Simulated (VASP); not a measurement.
# TaO2 (P4_2/mnm) in VASP: further runs, part 2 of 2

VASP 6.6.1. Earlier steps stand in the parts before.

## Step 3: Single point, PBEsol

The input, INCAR:

```
SYSTEM = TaO2
  PREC = Accurate
  ENCUT = 520
  EDIFF = 1E-7
  ISMEAR = 0
  SIGMA = 0.05
  LREAL = .False.
  LASPH = .True.
  NELM = 80
  ALGO = Normal
  ISIF = 2
  LWAVE = .False.
  LCHARG = .False.
  GGA = PS
  NBANDS = 32
```

The input, KPOINTS:

```
Automatic mesh
0
Gamma
  4 4 6
  0 0 0
```

The input, POSCAR:

```
TaO2
1.0
    5.0071460000      0.0000000000      0.0000000000
    0.0000000000      5.0071460000      0.0000000000
    0.0000000000      0.0000000000      2.8761010000
Ta O
2 4
Direct
    0.0000000000      0.0000000000      0.5000000000
    0.5000000000      0.5000000000      0.0000000000
    0.7147240000      0.2852760000      0.5000000000
    0.2852760000      0.7147240000      0.5000000000
    0.2147240000      0.2147240000      0.0000000000
    0.7852760000      0.7852760000      0.0000000000
```

Potentials or basis: VASP PAW PBE potentials, release 64 (Ta_pv, O).

Started as:

```
$ cat potpaw_PBE.64/Ta_pv/POTCAR potpaw_PBE.64/O/POTCAR > POTCAR
$ mpirun -np 1 vasp_std > vasp.out
```

Wall time 78 s (1 thread of AMD EPYC 7R13 (Zen 3), shared host); peak memory 0.18 GiB.

The run converged. Its results:

| Quantity | Value |
| --- | --- |
| Free energy | -61.6458 eV |
| Pressure | -7.3 GPa |
| Largest force | 0.080 eV/Å |
| Band gap on the k mesh | zero (band 23 reaches 6.36 eV, above the bottom of band 24 at 3.67 eV) |

Forces on the atoms (eV/Å):
```
Ta   0.000  0.000  0.000
Ta   0.000  0.000  0.000
O   -0.057  0.057  0.000
O    0.057 -0.057  0.000
O   -0.057 -0.057  0.000
O    0.057  0.057  0.000
```

Stress tensor (GPa, compression positive):
```
-7.18  0.00  0.00
 0.00 -7.18  0.00
 0.00  0.00 -7.46
```

Levels at points of the mesh, in eV from the Fermi level:
| k point | band 19 | band 20 | band 21 | band 22 | band 23 | band 24 | band 25 | band 26 | band 27 | band 28 |
| --- | --- | --- | --- | --- | --- | --- | --- | --- | --- | --- |
| (0.00, 0.00, 0.00) | -3.83 | -3.83 | -3.56 | -3.05 | -1.70 | -1.32 | 0.43 | 1.73 | 1.73 | 2.80 |
| (0.50, 0.00, 0.00) | -4.28 | -4.28 | -3.77 | -3.77 | -0.76 | -0.76 | 2.22 | 2.22 | 2.52 | 2.52 |
| (0.50, 0.50, 0.00) | -4.60 | -4.60 | -3.90 | -3.90 | -1.54 | -1.54 | 1.79 | 1.79 | 2.62 | 2.62 |
| (0.00, 0.00, 0.50) | -5.27 | -5.27 | -4.30 | -4.30 | 1.14 | 1.14 | 1.59 | 1.59 | 4.22 | 4.22 |
| (0.50, 0.00, 0.50) | -4.94 | -4.94 | -4.12 | -4.12 | -0.50 | -0.50 | 2.16 | 2.16 | 4.21 | 4.21 |
| (0.50, 0.50, 0.50) | -4.49 | -4.49 | -3.73 | -3.73 | 0.67 | 0.67 | 1.11 | 1.11 | 4.22 | 4.22 |

Caveat: the k points lie up to 0.36 Å⁻¹ apart; the PAW data sets were made with another functional, which shifts forces and pressure a little; spin-orbit coupling is left out, which moves the levels of the heavy elements.

## Step 4: Single point, PBEsol

The input, INCAR:

```
SYSTEM = TaO2
ALGO = Normal
EDIFF = 1E-7
ENCUT = 520
GGA = PS
ISIF = 2
ISMEAR = 0
LASPH = .True.
LCHARG = .False.
LREAL = .False.
LWAVE = .False.
NBANDS = 32
NELM = 60
PREC = Accurate
SIGMA = 0.1
```

The input, KPOINTS:

```
k-points
0
Gamma
  4 4 6
  0 0 0
```

POSCAR is that of step 3.

Started as:

```
$ cat potpaw_PBE.64/Ta_pv/POTCAR potpaw_PBE.64/O/POTCAR > POTCAR
$ mpirun -np 1 vasp_std > vasp.out
```

Run time: 81 s. Hardware: 1 thread of AMD EPYC 7R13 (Zen 3), shared host; peak memory 0.18 GiB.

The run converged. Its results:

- Free energy: -61.6511 eV
- Pressure: -7.2 GPa
- Largest force: 0.067 eV/Å
- Band gap on the k mesh: zero (band 23 reaches 6.36 eV, above the bottom of band 24 at 3.67 eV)

Forces in eV/Å, atoms in the order of the input:
```
Ta   0.000  0.000  0.000
Ta   0.000  0.000  0.000
O   -0.047  0.047  0.000
O    0.047 -0.047  0.000
O   -0.047 -0.047  0.000
O    0.047  0.047  0.000
```

Levels at points of the mesh, in eV from the Fermi level:
| k point | band 21 | band 22 | band 23 | band 24 | band 25 | band 26 |
| --- | --- | --- | --- | --- | --- | --- |
| (0.00, 0.00, 0.00) | -3.55 | -3.04 | -1.69 | -1.31 | 0.44 | 1.74 |
| (0.50, 0.00, 0.00) | -3.76 | -3.76 | -0.75 | -0.75 | 2.23 | 2.23 |
| (0.50, 0.50, 0.00) | -3.89 | -3.89 | -1.54 | -1.54 | 1.80 | 1.80 |
| (0.00, 0.00, 0.50) | -4.29 | -4.29 | 1.15 | 1.15 | 1.59 | 1.59 |
| (0.50, 0.00, 0.50) | -4.11 | -4.11 | -0.50 | -0.50 | 2.17 | 2.17 |
| (0.50, 0.50, 0.50) | -3.72 | -3.72 | 0.68 | 0.68 | 1.12 | 1.12 |

Caveat: the k points lie up to 0.36 Å⁻¹ apart; the PAW data sets were made with another functional, which shifts forces and pressure a little; spin-orbit coupling is left out, which moves the levels of the heavy elements.

## Step 5: Single point, PBEsol

The input, INCAR:

```
SYSTEM = TaO2
PREC = Accurate
ENCUT = 520
EDIFF = 1E-6
ISMEAR = 0
SIGMA = 0.2
LREAL = .FALSE.
LASPH = .TRUE.
NELM = 60
ALGO = Normal
ISIF = 2
LWAVE = .FALSE.
LCHARG = .FALSE.
GGA = PS
NBANDS = 32
```

The input, KPOINTS:

```
Automatic mesh
0
G
  4 4 6
  0 0 0
```

POSCAR is that of step 4.

Started as:

```
$ cat potpaw_PBE.64/Ta_pv/POTCAR potpaw_PBE.64/O/POTCAR > POTCAR
$ mpirun -np 1 vasp_std > vasp.out
```

Run time: 1.7 min. Hardware: 1 thread of AMD EPYC 7R13 (Zen 3), shared host; peak memory 0.17 GiB.

Results (log left out):

```yaml
Free_energy: -61.6788 eV
Pressure: -7.2 GPa
Largest_force: 0.103 eV/Å
Band_gap_on_the_k_mesh: zero (band 23 reaches 6.36 eV, above the bottom of band 24 at 3.67 eV)
```

Forces in eV/Å, atoms in the order of the input:
```
Ta   0.000  0.000  0.000
Ta   0.000  0.000  0.000
O   -0.073  0.073  0.000
O    0.073 -0.073  0.000
O   -0.073 -0.073  0.000
O    0.073  0.073  0.000
```

Stress tensor (GPa, compression positive):
```
-7.39  0.00  0.00
 0.00 -7.39  0.00
 0.00  0.00 -6.88
```

Levels at points of the mesh, in eV from the Fermi level:
| k point | band 20 | band 21 | band 22 | band 23 | band 24 | band 25 | band 26 | band 27 |
| --- | --- | --- | --- | --- | --- | --- | --- | --- |
| (0.00, 0.00, 0.00) | -3.81 | -3.54 | -3.03 | -1.68 | -1.31 | 0.46 | 1.76 | 1.76 |
| (0.50, 0.00, 0.00) | -4.26 | -3.75 | -3.75 | -0.74 | -0.74 | 2.25 | 2.25 | 2.54 |
| (0.50, 0.50, 0.00) | -4.58 | -3.88 | -3.88 | -1.53 | -1.53 | 1.81 | 1.81 | 2.65 |
| (0.00, 0.00, 0.50) | -5.25 | -4.28 | -4.28 | 1.16 | 1.16 | 1.61 | 1.61 | 4.23 |
| (0.50, 0.00, 0.50) | -4.92 | -4.10 | -4.10 | -0.48 | -0.48 | 2.18 | 2.18 | 4.23 |
| (0.50, 0.50, 0.50) | -4.47 | -3.71 | -3.71 | 0.69 | 0.69 | 1.14 | 1.14 | 4.24 |

Caveat: the k points lie up to 0.36 Å⁻¹ apart; the PAW data sets were made with another functional, which shifts forces and pressure a little; spin-orbit coupling is left out, which moves the levels of the heavy elements.

## Step 6: Single point, PBEsol

The input, INCAR:

```
  ALGO = Normal
  EDIFF = 1E-6
  ENCUT = 520
  GGA = PS
  ISIF = 2
  ISMEAR = 0
  LASPH = True
  LCHARG = True
  LELF = True
  LREAL = False
  LVHAR = True
  LWAVE = False
  NBANDS = 32
  NELM = 100
  PREC = Accurate
  SIGMA = 0.4
```

The input, KPOINTS:

```
k-points
0
Gamma
  4 4 6
```

POSCAR is that of step 5.

Potentials or basis: VASP PAW PBE potentials, release 64 (Ta_pv, O).

Started as:

```
$ cat potpaw_PBE.64/Ta_pv/POTCAR potpaw_PBE.64/O/POTCAR > POTCAR
$ mpirun -np 1 vasp_std > vasp.out
```

It used 74 s of CPU time on 1 thread of AMD EPYC 7R13 Processor (Zen 3), with other jobs on the host.

Results (log left out):

| Item | Value |
| --- | --- |
| Free energy | -61.7718 eV |
| Pressure | -7.2 GPa |
| Largest force | 0.198 eV/Å |
| Band gap on the k mesh | zero (band 23 reaches 6.35 eV, above the bottom of band 24 at 3.65 eV) |

Forces in eV/Å, atoms in the order of the input:
```
Ta   0.000  0.000  0.000
Ta   0.000  0.000  0.000
O   -0.140  0.140  0.000
O    0.140 -0.140  0.000
O   -0.140 -0.140  0.000
O    0.140  0.140  0.000
```

Stress tensor (GPa, compression positive):
```
-7.57  0.00  0.00
 0.00 -7.57  0.00
 0.00  0.00 -6.37
```

Levels at points of the mesh, in eV from the Fermi level:
```tsv
k point	band 20	band 21	band 22	band 23	band 24	band 25	band 26	band 27
(0.00, 0.00, 0.00)	-3.79	-3.52	-3.00	-1.67	-1.30	0.49	1.78	1.78
(0.50, 0.00, 0.00)	-4.24	-3.72	-3.72	-0.73	-0.73	2.28	2.28	2.56
(0.50, 0.50, 0.00)	-4.56	-3.86	-3.86	-1.52	-1.52	1.83	1.83	2.68
(0.00, 0.00, 0.50)	-5.22	-4.26	-4.26	1.18	1.18	1.64	1.64	4.24
(0.50, 0.00, 0.50)	-4.91	-4.07	-4.07	-0.46	-0.46	2.21	2.21	4.24
(0.50, 0.50, 0.50)	-4.44	-3.69	-3.69	0.71	0.71	1.17	1.17	4.25
```

Caveat: the k points lie up to 0.36 Å⁻¹ apart; the PAW data sets were made with another functional, which shifts forces and pressure a little; spin-orbit coupling is left out, which moves the levels of the heavy elements.

## Step 7: Single point, PBEsol

The input, INCAR:

```
SYSTEM = TaO2
ALGO = Normal
EDIFF = 1E-7
ENCUT = 520
GGA = PS
ISIF = 2
ISMEAR = 0
LASPH = .TRUE.
LCHARG = .FALSE.
LREAL = .FALSE.
LWAVE = .FALSE.
NBANDS = 32
NELM = 80
PREC = Accurate
SIGMA = 0.1
```

The input, KPOINTS:

```
k-points
0
G
  8 8 12
  0 0 0
```

POSCAR is that of step 6.

Started as:

```
$ cat potpaw_PBE.64/Ta_pv/POTCAR potpaw_PBE.64/O/POTCAR > POTCAR
$ mpirun -np 1 vasp_std > vasp.out
```

Run time: 2.8 min. Hardware: 1 thread of Intel Xeon Platinum 8375C at 2.90GHz (Ice Lake), shared host; peak memory 0.32 GiB.

The run converged. Its results:

```yaml
Free_energy: -61.7125 eV
Pressure: -7.6 GPa
Largest_force: 0.189 eV/Å
Band_gap_on_the_k_mesh: zero (band 23 reaches 6.35 eV, above the bottom of band 24 at 3.64 eV)
```

Forces in eV/Å, atoms in the order of the input:
```
Ta   0.000  0.000  0.000
Ta   0.000  0.000  0.000
O   -0.133  0.133  0.000
O    0.133 -0.133  0.000
O   -0.133 -0.133  0.000
O    0.133  0.133  0.000
```

Stress tensor (GPa, compression positive):
```
-7.51  0.00  0.00
 0.00 -7.51  0.00
 0.00  0.00 -7.86
```

Levels at points of the mesh, in eV from the Fermi level:
| k point | band 19 | band 20 | band 21 | band 22 | band 23 | band 24 | band 25 | band 26 | band 27 | band 28 |
| --- | --- | --- | --- | --- | --- | --- | --- | --- | --- | --- |
| (0.00, 0.00, 0.00) | -3.86 | -3.86 | -3.58 | -3.07 | -1.75 | -1.37 | 0.42 | 1.70 | 1.70 | 2.78 |
| (0.50, 0.00, 0.00) | -4.30 | -4.30 | -3.78 | -3.78 | -0.80 | -0.80 | 2.21 | 2.21 | 2.49 | 2.49 |
| (0.50, 0.50, 0.00) | -4.62 | -4.62 | -3.92 | -3.92 | -1.60 | -1.60 | 1.76 | 1.76 | 2.61 | 2.61 |
| (0.00, 0.00, 0.50) | -5.28 | -5.28 | -4.32 | -4.32 | 1.11 | 1.11 | 1.57 | 1.57 | 4.16 | 4.16 |
| (0.50, 0.00, 0.50) | -4.97 | -4.97 | -4.13 | -4.13 | -0.53 | -0.53 | 2.14 | 2.14 | 4.16 | 4.16 |
| (0.50, 0.50, 0.50) | -4.50 | -4.50 | -3.75 | -3.75 | 0.64 | 0.64 | 1.10 | 1.10 | 4.17 | 4.17 |

Caveat: the PAW data sets were made with another functional, which shifts forces and pressure a little; spin-orbit coupling is left out, which moves the levels of the heavy elements.

## Step 8: The runs side by side

```csv
k mesh,smearing,gap on the mesh (eV),pressure (GPa),largest force (eV/Å)
4 × 4 × 6,gaussian 0.01 eV,none,-7.3,0.09
4 × 4 × 6,gaussian 0.05 eV,none,-7.3,0.08
4 × 4 × 6,gaussian 0.1 eV,none,-7.2,0.07
4 × 4 × 6,gaussian 0.2 eV,none,-7.2,0.10
4 × 4 × 6,gaussian 0.4 eV,none,-7.2,0.20
8 × 8 × 12,gaussian 0.1 eV,none,-7.6,0.19
```

Alike in all rows: task single point; level PBEsol; potentials or basis VASP PAW PBE potentials, release 64 (Ta_pv, O); no spin polarisation; cell as given; cutoff (eV) 520.

Caveats: some runs use coarse meshes; the PAW data sets were made with another functional, which shifts forces and pressure a little; spin-orbit coupling is left out, which moves the levels of the heavy elements.

Absolute energies hang on the potentials; compare differences alone.
